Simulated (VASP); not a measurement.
# The defect V_F in a supercell of BaLiF3 (Pm-3m), part 7 of 10

Wanted: what the defect V_F costs in BaLiF3 (Pm-3m) and how the lattice relaxes round it. The start is a computed cell from the Materials Project.

VASP 6.6.1, plane waves and PAW; the level of theory is named at each step.

So far. Step 6 (Relaxing the defect, spin collinear, charge 0): The 2 first neighbours (Li) lie 1.99 Å from the site in the perfect crystal and 2.07 Å on average after the relaxation (+3.9 %).

### Step 7. One level near or in the gap, spin collinear, charge 0

Level of this step: PBEsol, spin-polarised, with small moments to start from; plane waves and PAW (Ba_sv, Li, F) (VASP).

Band 253 lies 5.39 eV above the host's valence-band top and is filled at this k-point in the spin channel listed (the density written holds both channels); by the alignment of the summary it is the level farthest from both edges.

INCAR reads:

```
SYSTEM = Ba16Li16F47
PREC = Normal
ENCUT = 400
EDIFF = 1E-05
NELM = 120
ISMEAR = 0
SIGMA = 0.05
LREAL = Auto
ALGO = Fast
GGA = PS
ISPIN = 2
MAGMOM = 0 0 0 0 0 0 0 0 0 0 0 0.6 0 0 0 0 0 0 0 0.6 0 0 0 0 0 0 0.6 0 0 0 0 0 0 0 0 0 0 0 0 0 0 0 0 0 0 0 0 0 0 0 0 0 0 0 0 0 0 0 0 0 0 0 0 0 0 0.6 0 0 0 0 0 0 0 0 0 0 0 0 0
LWAVE = .FALSE.
LCHARG = .FALSE.
ISYM = 0
ISTART = 1
LPARD = .TRUE.
IBAND = 253
KPUSE = 1
LSEPB = .FALSE.
LSEPK = .FALSE.
NBANDS = 304
```

POSCAR reads:

```
Ba16Li16F47
1.0
    0.0000000000      7.9580605452      7.9580605452
    7.9580605452      0.0000000000      7.9580605452
    7.9580605452      7.9580605452      0.0000000000
Ba Li F
16 16 47
Direct
    0.9998924788      0.0000026121      0.0001442632
    0.2497221939      0.2497047065      0.2507246584
    0.9999925234      0.0001957075      0.5003422485
    0.2484756698      0.2503216082      0.7500893393
    0.9991764926      0.5002505067      0.0001473240
    0.2495232154      0.7500067663      0.2502089195
    0.9999808901      0.5001755158      0.5001443378
    0.2499311154      0.7508703445      0.7495105010
    0.4993834488      0.9985836443      0.0019430593
    0.7499120692      0.2503521719      0.2500141842
    0.4993728240      0.0000547578      0.5002978845
    0.7509864667      0.2499950540      0.7505074224
    0.5004088892      0.4999799926      0.0003934454
    0.7502610034      0.7501044476      0.2502016762
    0.5000646836      0.5015483211      0.4987612053
    0.7498812582      0.7496010908      0.7505466475
    0.1244284700      0.1253558421      0.1251177763
    0.3750731704      0.3749737103      0.3754511262
    0.1248987780      0.1251304733      0.6250455680
    0.3697073127      0.3803304238      0.8802704790
    0.1247863357      0.6254550094      0.1251988981
    0.3748452950      0.8750385453      0.3752909128
    0.1254083503      0.6252751851      0.6246685612
    0.3745901460      0.8751869493      0.8753233578
    0.6247775745      0.1247422408      0.1254875366
    0.8748703004      0.3750761689      0.3756017526
    0.6292852963      0.1202329651      0.6209932075
    0.8748945904      0.3749192412      0.8751702383
    0.6251652657      0.6248259048      0.1249738607
    0.8751491547      0.8748231373      0.3750072794
    0.6251820578      0.6249046800      0.6252645052
    0.8744088952      0.8750241601      0.8754613624
    0.9992162954      0.2497168557      0.2509255254
    0.2497450055      0.0001378951      0.0003914022
    0.9998204402      0.9999169922      0.2502258719
    0.2494730715      0.2521245983      0.9989625570
    0.9990114891      0.2500259622      0.0008225541
    0.2493448157      0.0010120251      0.2501970546
    0.9997968942      0.2499756088      0.7501570475
    0.2498933163      0.0001221312      0.5001966678
    0.9996491228      0.9998552159      0.7496028917
    0.2505472271      0.2497353044      0.4998238383
    0.0005014239      0.2501748203      0.4995422843
    0.2497274349      0.9996848889      0.7501862760
    0.9999774840      0.7499888758      0.2500905285
    0.2491953326      0.5012108263      0.0006786404
    0.0000684540      0.4999208313      0.2501719328
    0.2497712349      0.7504847967      0.0001273471
    0.9998783389      0.7502130541      0.9999545745
    0.2499715265      0.5000152308      0.2503598683
    0.9995074565      0.7504103650      0.7498829862
    0.2499979368      0.5002094147      0.4999899444
    0.0002382599      0.5002937237      0.7503917471
    0.2492946199      0.7509125969      0.4997907244
    0.9999543073      0.7499161953      0.5000884057
    0.2513941551      0.5002792351      0.7500456429
    0.4999479979      0.2498310182      0.2504520570
    0.7499714732      0.9997861090      0.0006300945
    0.4999027558      0.9999563853      0.2510132272
    0.7489366258      0.2504098849      0.0006571933
    0.4983795327      0.2504264220      0.0001024820
    0.7500170557      0.0000577313      0.2503160643
    0.7506612888      0.9993870511      0.4997890386
    0.4999249900      0.0011507743      0.7495481820
    0.7487660177      0.2491679932      0.5022929886
    0.5005711523      0.2494232124      0.5011336253
    0.7479408531      0.0006057084      0.7506801455
    0.5000048588      0.7500505393      0.2499801666
    0.7500064119      0.5000617718      0.9999474912
    0.5003617167      0.4995040157      0.2500119912
    0.7503594585      0.7494453321      0.0000905170
    0.5000348637      0.7494699331      0.9999095166
    0.7506717013      0.4992654796      0.2499518634
    0.5000096044      0.7502774245      0.7500596579
    0.7503811076      0.5004215491      0.4998091107
    0.4998146777      0.4988378614      0.7515386540
    0.7499204624      0.7503476721      0.5002158060
    0.4996049968      0.7499659051      0.5008458795
    0.7502831886      0.5005749273      0.7500184961
```

KPOINTS reads:

```
Automatic mesh
0
Gamma
1 1 1
0 0 0
```

PAW data sets: Ba_sv, Li and F (PBE family, release 64).

The run starts from files that an earlier step left in the folder.

On the command line:

```
$ export OMP_NUM_THREADS=5
$ mpirun -np 1 vasp_gam
```

The program printed:

```text
[banner, memory and clock lines left out]
running    1 mpi-ranks, on    1 nodes
 distrk:  each k-point on    1 cores,    1 groups
 distr:  one band on    1 cores,    1 groups
 Offloading initialized ...    1 GPUs detected
 POSCAR found type information on POSCAR BaLiF
 POSCAR found :  3 types and      79 ions
|                                                                             |
|               ----> ADVICE to this user running VASP <----                  |
|                                                                             |
|     You enforced a specific xc type in the INCAR file but a different       |
|     [... a line on the potential file left out ...]
|     I HOPE YOU KNOW WHAT YOU ARE DOING!                                     |
|                                                                             |

 LDA part: xc-table for (Slater+PW92), standard interpolation
 found WAVECAR, reading the header
 POSCAR, INCAR and KPOINTS ok, starting setup
 FFT: planning ... GRIDC
 FFT: planning ... GRID_SOFT
 FFT: planning ... GRID
 reading WAVECAR
 the WAVECAR file was read successfully
Calculating partial charge density.
NBMOD not found, set to   1
Use   1 KPOINTS:            1

*****************************************************
* Parameters from pardens
*****************************************************

NBMOD is set to   1
Selected bands:   253
Selected all k-points to calculate charge density.
k-point no.    1; bands inside the range    1
 253
Finished calculating partial charge density.
VASP will stop now.
```

It took 7.4 s on 1 × NVIDIA H100 80GB HBM3, 81559 MiB with 1 MPI rank of AMD EPYC 7R13 (Zen 3), card shared with another run, shared host.

From OUTCAR (step 7):

```text
   NELECT =     505.0000    total number of electrons

[... 5 parts as in an earlier step ...]

[... 2 further parts left out ...]
```

Partial charge density in the ac plane at fractional y = 0.250, through the centre, with atoms of Ba and F within 0.45 Å of it. It is the smooth field of the valence electrons, not physical close to the nuclei.

Ten even steps from '_' (-0.002 Å⁻³) to '@' (0.083 Å⁻³), each cell a mean:
```
____________________::::____________..--..__________________________________
______________________________......________________________________________
__________________________..::--------::....________________________________
________________....____..::==++******++==--::..____....____________________
________..::..____..____..--++**##%%%%%%##**++--::____..____..::....________
..______..::--::__..::____--++**%%@@@@@@@@%%##**==::____::____::--::..____..
..________..::::..__....__..--++**##%%@@@@%%%%**++--..__....__..::::..______
______________..______....____::--==++**####**++==--..____....______..______
________________________..______....::--======----::..______....____________
________________________________________....::....__________________________
____________________________________....______________....__________________
____________________________________..--..____________::--..________________
______________________________________....________________....______________
____________________________________________________________________________
____________________________________________________________________________
____________________________________________________________________________
____________________________________________________________________________
____________________________________________________________________________
____________________________________________________________________________
____________________________________________________________________________
____________________________________________________________________________
____________________________________________________________________________
________________..__________________....____________________________________
________________........____________..::____________________________________
```
Columns run along a (11.3 Å), rows up along c (11.3 Å). Atoms in or near the plane, at fractional coordinates: Ba at (0.25, 0.25), Ba at (0.25, 0.75), Ba at (0.75, 0.25), Ba at (0.75, 0.75), F at (0.00, 0.25), F at (0.25, 0.00), F at (0.00, 0.00), F at (0.00, 0.75), F at (0.25, 0.50), F at (0.00, 0.50), F at (0.50, 0.25), F at (0.75, 0.00), F at (0.50, 0.00), F at (0.75, 0.50) and more.

(Part 7 of 10 ends here.)

[Lines on the potential files, build, host, timing and source positions are cut from VASP's logs without a mark.]

[Logs are printed without paths, hosts, clocks, repeated set-up lines and the standing remarks that a program may print on its own settings, such as how far it seeks lower states.]

[Hosts, paths, dates, database ids (printed as entryN), source tags and the programs' standing remarks are cut or masked in the printed files.]

[In band tables of VASP the shares of atoms and orbitals are scaled to a sum of 1 inside the atoms' spheres.]

[Runs that stopped without an error message from VASP are left out.]
